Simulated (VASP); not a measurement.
# ZnAg in VASP: notebook

ZnAg is run at these levels: PBEsol; tasks: single point.

All numbers are computed with VASP 6.6.1; they aren't measurements. Logs are shortened: lines on timing, memory, paths and dates and some standing lists are left out, and cuts for length are marked.

**1. The cell of the first run**

The structure is cubic, space group Pm-3m (No. 221). The conventional cell has a = 3.156 Å, b = 3.156 Å, c = 3.156 Å, α = 90.00°, β = 90.00°, γ = 90.00°. Zn (site symmetry m-3m) has 8 Ag at 2.73 Å and 6 Zn at 3.16 Å within 3.6 Å. Ag (site symmetry m-3m) has 8 Zn at 2.73 Å and 6 Ag at 3.16 Å within 3.6 Å.

**2. Single point, PBEsol**

Input file INCAR:

```
PREC = Accurate
ENCUT = 500
EDIFF = 1E-6
ISMEAR = -1
SIGMA = 0.05
LREAL = False
LASPH = True
NELM = 120
ALGO = Normal
ISIF = 2
LWAVE = False
LCHARG = True
GGA = PS
LELF = True
LVHAR = True
NBANDS = 18
GGA_COMPAT = False
```

Input file KPOINTS:

```
regular mesh
0
Gamma
  7 7 7
```

Input file POSCAR:

```
ZnAg
1.0
    3.1560000000      0.0000000000      0.0000000000
    0.0000000000      3.1560000000      0.0000000000
    0.0000000000      0.0000000000      3.1560000000
Zn Ag
1 1
Direct
    0.5000000000      0.5000000000      0.5000000000
    0.0000000000      0.0000000000      0.0000000000
```

Potentials or basis: VASP PAW PBE potentials, release 64 (Zn, Ag).

Run with:

```sh
$ cat potpaw_PBE.64/Zn/POTCAR potpaw_PBE.64/Ag/POTCAR > POTCAR
$ mpirun -np 1 vasp_std > vasp.out
```

OUTCAR:

```text
PREC = Accurate
   ENCUT = 500
   EDIFF = 1E-6
   ISMEAR = -1
   LREAL = False
   LASPH = True
   NELM = 120
   ISIF = 2
   GGA = PS

 ion  position               nearest neighbor table
   1  0.500  0.500  0.500-   2 2.73   2 2.73   2 2.73   2 2.73   2 2.73   2 2.73   2 2.73   2 2.73

   2  0.000  0.000  0.000-   1 2.73   1 2.73   1 2.73   1 2.73   1 2.73   1 2.73   1 2.73   1 2.73

  LATTYP: Found a simple cubic cell.
 ALAT       =     3.1560000000

  Lattice vectors:

 A1 = (   3.1560000000,   0.0000000000,   0.0000000000)
 A2 = (   0.0000000000,   3.1560000000,   0.0000000000)
 A3 = (   0.0000000000,   0.0000000000,   3.1560000000)

Analysis of symmetry for initial positions (statically):
=====================================================================
 Subroutine PRICEL returns:
 Original cell was already a primitive cell.

 Routine SETGRP: Setting up the symmetry group for a
 simple cubic supercell.

 Subroutine GETGRP returns: Found 48 space group operations
 (whereof 48 operations were pure point group operations)
 out of a pool of 48 trial point group operations.

The static configuration has the point symmetry O_h .

Analysis of symmetry for dynamics (positions and initial velocities):
=====================================================================
 Subroutine PRICEL returns:
 Original cell was already a primitive cell.

 Routine SETGRP: Setting up the symmetry group for a
 simple cubic supercell.

 Subroutine GETGRP returns: Found 48 space group operations
 (whereof 48 operations were pure point group operations)
 out of a pool of 48 trial point group operations.

The dynamic configuration has the point symmetry O_h .

 Subroutine INISYM returns: Found 48 space group operations
 (whereof 48 operations are pure point group operations),
 and found     1 'primitive' translations

----------------------------------------------------------------------------------------

                                     Primitive cell

  volume of cell :      31.4348

  direct lattice vectors                    reciprocal lattice vectors
     3.156000000  0.000000000  0.000000000     0.316856781  0.000000000  0.000000000
     0.000000000  3.156000000  0.000000000     0.000000000  0.316856781  0.000000000
     0.000000000  0.000000000  3.156000000     0.000000000  0.000000000  0.316856781

  length of vectors
     3.156000000  3.156000000  3.156000000     0.316856781  0.316856781  0.316856781

  position of ions in fractional coordinates (direct lattice)
     0.500000000  0.500000000  0.500000000
     0.000000000  0.000000000  0.000000000

  ion indices of the primitive-cell ions
   primitive index   ion index
                 1           1
                 2           2

----------------------------------------------------------------------------------------

 KPOINTS: regular mesh

Automatic generation of k-mesh.
 Grid dimensions read from file:
 generate k-points for:    7    7    7

 Generating k-lattice:

  Cartesian coordinates                     Fractional coordinates (reciprocal lattice)
     0.045265254  0.000000000  0.000000000     0.142857143  0.000000000  0.000000000
     0.000000000  0.045265254  0.000000000     0.000000000  0.142857143  0.000000000
     0.000000000  0.000000000  0.045265254     0.000000000  0.000000000  0.142857143

  Length of vectors
     0.045265254  0.045265254  0.045265254

  Shift w.r.t. Gamma in fractional coordinates (k-lattice)
     0.000000000  0.000000000  0.000000000

 Subroutine IBZKPT returns following result:
 ===========================================

 Found     20 irreducible k-points:

 Following reciprocal coordinates:
            Coordinates               Weight
  0.000000  0.000000  0.000000      1.000000
  0.142857  0.000000  0.000000      6.000000
  0.285714  0.000000  0.000000      6.000000
  0.428571  0.000000  0.000000      6.000000
  0.142857  0.142857  0.000000     12.000000
  0.285714  0.142857  0.000000     24.000000
[... 12 lines left out ...]
  0.428571  0.428571  0.285714     24.000000
  0.428571  0.428571  0.428571      8.000000
   k-points           NKPTS =     20   k-points in BZ     NKDIM =     20   number of bands    NBANDS=     18
   number of dos      NEDOS =    301   number of ions     NIONS =      2
   total plane-waves  NPLWV =  13824
   dimension x,y,z NGX =    24 NGY =   24 NGZ =   24
   dimension x,y,z NGXF=    48 NGYF=   48 NGZF=   48
   ions per type =               1   1
   NGX,Y,Z   is equivalent  to a cutoff of  12.64, 12.64, 12.64 a.u.
   NGXF,Y,Z  is equivalent  to a cutoff of  25.28, 25.28, 25.28 a.u.
 SYSTEM =  unknown system
   PREC   = accura    normal or accurate (medium, high low for compatibility)
   ISTART =      0    job   : 0-new  1-cont  2-samecut
   ICHARG =      2    charge: 1-file 2-atom 10-const
   ISPIN  =      1    spin polarized calculation?
   LNONCOLLINEAR =      F non collinear calculations
   LSORBIT =      F    spin-orbit coupling
   LASPH  =      T    aspherical Exc in radial PAW
   ENCUT  =  500.0 eV  36.75 Ry    6.06 a.u.   5.75  5.75  5.75*2*pi/ulx,y,z
   NELM   =    120;   NELMIN=  2; NELMDL= -5     # of ELM steps
   EDIFF  = 0.1E-05   stopping-criterion for ELM
   LREAL  =      F    real-space projection
   EDIFFG = 0.1E-04   stopping-criterion for IOM
   NSW    =      0    number of steps for IOM
   IBRION =     -1    ionic relax: 0-MD 1-quasi-New 2-CG
   NFREE  =      0    steps in history (QN), initial steepest desc. (CG)
   ISIF   =      2    stress and relaxation
   ISYM   =      2    0-nonsym 1-usesym 2-fastsym
   POTIM  = 0.5000    time-step for ionic-motion
   TEBEG  =    0.0;   TEEND  =   0.0 temperature during run
   PSTRESS=    0.0 pullay stress
   NELECT =      23.0000    total number of electrons
   NUPDOWN=      -1.0000    fix difference up-down
   EMIN   =  10.00;   EMAX   =-10.00  energy-range for DOS
   EFERMI =   0.00;   METHOD = LEGACY
   ISMEAR =    -1;   SIGMA  =   0.05  broadening in eV -4-tet -1-fermi 0-gaus
   EFERMI_NEDOS =   21; number of points for ismear=-14 and -15
   IALGO  =     38    algorithm
   IMIX   =      4    mixing-type and parameters
     AMIX     =   0.40;   BMIX     =  1.00
     AMIX_MAG =   1.60;   BMIX_MAG =  1.00
  volume/ion in A,a.u.               =      15.72       106.07
  Fermi-wavevector in a.u.,A,eV,Ry     =   1.475187  2.787699 29.608687  2.176177
  Thomas-Fermi vector in A             =   2.589867
   LORBIT       =      0    0 simple, 1 ext, 2 COOP (PROOUT), +10 PAW based schemes
   GGA     = PS    functional components
   LHFCALC =     F    Hartree Fock is set to
   AEXX    =    0.0000 exact exchange contribution
   IVDW    =     0    specifies the selected vdW correction
   LEPSILON=     F    determine dielectric tensor
   LRPA    =     F    only Hartree local field effects (RPA)
 non-spin polarized calculation
  energy-cutoff  :      500.00
  volume of cell :       31.43
 maximum number of plane-waves:       812
 NGX is ok and might be reduce to    24
   NGX = 11   NGY = 11   NGZ = 11

 number of electron      23.0000018 magnetization

 Free energy of the ion-electron system (eV)
  ---------------------------------------------------
  ext. energy  EPLUGINS =         0.00000000
  ---------------------------------------------------
  free energy    TOTEN  =        -5.02461566 eV

  energy without entropy =       -5.01874020  energy(sigma->0) =       -5.02167793

 E-fermi :   6.2942     XC(G=0): -12.2420

 val. band max:        6.2863926747   @ k =   0.4286   0.2857   0.2857
 cond. band min:       6.6231528823   @ k =   0.2857   0.1429   0.0000
 fundamental gap:      0.3367602076
 Fermi energy:         6.2941749923

 k-point     1 :       0.0000    0.0000    0.0000
  band No.  band energies     occupation
      1      -3.3067      2.00000
      2      -1.7043      2.00000
      3      -1.7043      2.00000
      4      -1.1076      2.00000
      5      -1.1076      2.00000
      6      -1.1076      2.00000
[... 10 lines left out ...]
     17      17.2549      0.00000
     18      25.4083      0.00000

 k-point     2 :       0.1429    0.0000    0.0000
  band No.  band energies     occupation
      1      -2.9732      2.00000
      2      -1.6424      2.00000
      3      -1.6165      2.00000
      4      -1.1131      2.00000
      5      -1.1131      2.00000
      6      -1.0824      2.00000
[... 10 lines left out ...]
     17      19.6506      0.00000
     18      24.1588      0.00000

 k-point     3 :       0.2857    0.0000    0.0000
  band No.  band energies     occupation
      1      -2.0618      2.00000
      2      -1.4917      2.00000
      3      -1.3834      2.00000
      4      -1.1225      2.00000
      5      -1.1225      2.00000
      6      -1.0241      2.00000
[... 10 lines left out ...]
     17      21.6052      0.00000
     18      21.6052      0.00000

 k-point     4 :       0.4286    0.0000    0.0000
  band No.  band energies     occupation
      1      -1.4270      2.00000
      2      -1.3553      2.00000
      3      -1.1264      2.00000
      4      -1.1264      2.00000
      5      -0.9754      2.00000
      6      -0.5988      2.00000
[... 291 lines left out ...]
      4      -1.1523      2.00000
      5      -1.0339      2.00000
      6      -0.0566      2.00000
[... 10 lines left out ...]
     17      17.0081      0.00000
     18      19.9011      0.00000

 k-point    19 :       0.4286    0.4286    0.2857
  band No.  band energies     occupation
      1      -1.5098      2.00000
      2      -1.3892      2.00000
      3      -1.3853      2.00000
      4      -1.1815      2.00000
      5      -0.8600      2.00000
      6      -0.0288      2.00000
[... 10 lines left out ...]
     17      14.8505      0.00000
     18      17.3119      0.00000

 k-point    20 :       0.4286    0.4286    0.4286
  band No.  band energies     occupation
      1      -1.4328      2.00000
      2      -1.3789      2.00000
      3      -1.3789      2.00000
      4      -0.8738      2.00000
      5      -0.8738      2.00000
      6      -0.0329      2.00000
[... 10 lines left out ...]
     17      12.1028      0.00000
     18      14.5532      0.00000

------------------------ aborting loop because EDIFF is reached ----------------------------------------

  FORCE on cell =-STRESS in cart. coord.  units (eV):
  Direction    XX          YY          ZZ          XY          YZ          ZX
  --------------------------------------------------------------------------------------
  -------------------------------------------------------------------------------------
  Total       -0.7533803     -0.7533803     -0.7533803      0.0000000      0.0000000      0.0000000
  in kB      -38.3984638    -38.3984638    -38.3984638      0.0000000      0.0000000      0.0000000
  external PRESSURE =     -38.3984638 kB  Pullay stress =       0.0000000 kB

 VOLUME and BASIS-vectors are now :
 -----------------------------------------------------------------------------
  energy-cutoff  :      500.00
  volume of cell :       31.43
      direct lattice vectors                 reciprocal lattice vectors
     3.156000000  0.000000000  0.000000000     0.316856781  0.000000000  0.000000000
     0.000000000  3.156000000  0.000000000     0.000000000  0.316856781  0.000000000
     0.000000000  0.000000000  3.156000000     0.000000000  0.000000000  0.316856781

 POSITION                                       TOTAL-FORCE (eV/Angst)
 -----------------------------------------------------------------------------------
      1.57800      1.57800      1.57800         0.000000      0.000000      0.000000
      0.00000      0.00000      0.00000         0.000000      0.000000      0.000000
 -----------------------------------------------------------------------------------
    total drift:                                0.000000      0.000000     -0.000000

  FREE ENERGIE OF THE ION-ELECTRON SYSTEM (eV)
  ---------------------------------------------------
  free  energy   TOTEN  =        -5.0246156568 eV

  energy  without entropy=       -5.0187401984  energy(sigma->0) =       -5.02167793
```

It took 4.9 s on 1 thread of Intel Xeon 6975P-C (Granite Rapids), shared host; peak memory 0.14 GiB.

What came out:

* Free energy: -5.0246 eV
* Pressure: -3.8 GPa
* Band gap on the k mesh: zero (an odd number of electrons rules out a gap without spin polarisation)

Caveat: the cell stands under tension; the PAW data sets were made with another functional, which shifts forces and pressure a little.

**3. Single point, PBEsol**

Input file INCAR:

```
SYSTEM = ZnAg
ALGO = Normal
EDIFF = 1E-6
ENCUT = 500
GGA = PS
GGA_COMPAT = .False.
ISIF = 2
ISMEAR = -1
LASPH = .True.
LCHARG = .True.
LELF = .True.
LREAL = .False.
LVHAR = .True.
LWAVE = .False.
NBANDS = 18
NELM = 120
PREC = Accurate
SIGMA = 0.05
```

Input file KPOINTS:

```
k-points
0
Gamma
  7 7 7
  0 0 0
```

POSCAR: that of step 2 with these lines changed.

```diff
@@ -9,2 +9,2 @@
     0.5000000000      0.5000000000      0.5000000000
-    0.0000000000      0.0000000000      0.0000000000
+    0.0000000000      0.0000000000     -0.0316856781
```

Potentials or basis: VASP PAW PBE potentials, release 64 (Zn, Ag).

Run with:

```sh
$ cat potpaw_PBE.64/Zn/POTCAR potpaw_PBE.64/Ag/POTCAR > POTCAR
$ mpirun -np 1 vasp_std > vasp.out
```

OUTCAR:

```text
SYSTEM = ZnAg
   EDIFF = 1E-6
   ENCUT = 500
   GGA = PS
   ISIF = 2
   ISMEAR = -1
   LASPH = .True.
   LREAL = .False.
   NELM = 120
   PREC = Accurate

 ion  position               nearest neighbor table
   1  0.500  0.500  0.500-   2 2.68   2 2.68   2 2.68   2 2.68   2 2.79   2 2.79   2 2.79   2 2.79

   2  0.000  0.000  0.968-   1 2.68   1 2.68   1 2.68   1 2.68   1 2.79   1 2.79   1 2.79   1 2.79

  LATTYP: Found a simple cubic cell.
 ALAT       =     3.1560000000

  Lattice vectors:

[... 191 lines left out ...]
      5      -1.1070      2.00000
      6      -1.1070      2.00000
[... 481 lines left out ...]
      5      -1.1534      2.00000
      6      -0.9512      2.00000
[... 10 lines left out ...]
     17      20.4383      0.00000
     18      20.6111      0.00000

 [... further k-points ...]
[... 5 lines left out ...]
  --------------------------------------------------------------------------------------
  -------------------------------------------------------------------------------------
  Total       -0.6395772     -0.6395772     -0.7256513      0.0000000      0.0000000      0.0000000
  in kB      -32.5981236    -32.5981236    -36.9851643      0.0000000      0.0000000      0.0000000
  external PRESSURE =     -34.0604705 kB  Pullay stress =       0.0000000 kB

 VOLUME and BASIS-vectors are now :
 -----------------------------------------------------------------------------
  energy-cutoff  :      500.00
  volume of cell :       31.43
      direct lattice vectors                 reciprocal lattice vectors
     3.156000000  0.000000000  0.000000000     0.316856781  0.000000000  0.000000000
     0.000000000  3.156000000  0.000000000     0.000000000  0.316856781  0.000000000
     0.000000000  0.000000000  3.156000000     0.000000000  0.000000000  0.316856781

 POSITION                                       TOTAL-FORCE (eV/Angst)
 -----------------------------------------------------------------------------------
      1.57800      1.57800      1.57800         0.000000     -0.000000     -0.318709
      0.00000      0.00000      3.05600        -0.000000      0.000000      0.318709
 -----------------------------------------------------------------------------------
    total drift:                                0.000000      0.000000     -0.000202

  FREE ENERGIE OF THE ION-ELECTRON SYSTEM (eV)
  ---------------------------------------------------
  free  energy   TOTEN  =        -5.0086613400 eV

  energy  without entropy=       -5.0027692228  energy(sigma->0) =       -5.00571528
```

Run time: 7.3 s. Hardware: 1 thread of Intel Xeon 6975P-C (Granite Rapids), shared host; peak memory 0.15 GiB.

What came out:

| Quantity | Value |
| --- | --- |
| Free energy | -5.0087 eV |
| Pressure | -3.4 GPa |
| Largest force | 0.319 eV/Å |
| Band gap on the k mesh | zero (an odd number of electrons rules out a gap without spin polarisation) |

Forces on the atoms (eV/Å):
```
Zn   0.000  0.000 -0.319
Ag   0.000  0.000  0.319
```

Stress tensor (GPa, compression positive):
```
-3.26  0.00  0.00
 0.00 -3.26  0.00
 0.00  0.00 -3.70
```

Caveat: the cell stands under tension; the PAW data sets were made with another functional, which shifts forces and pressure a little.
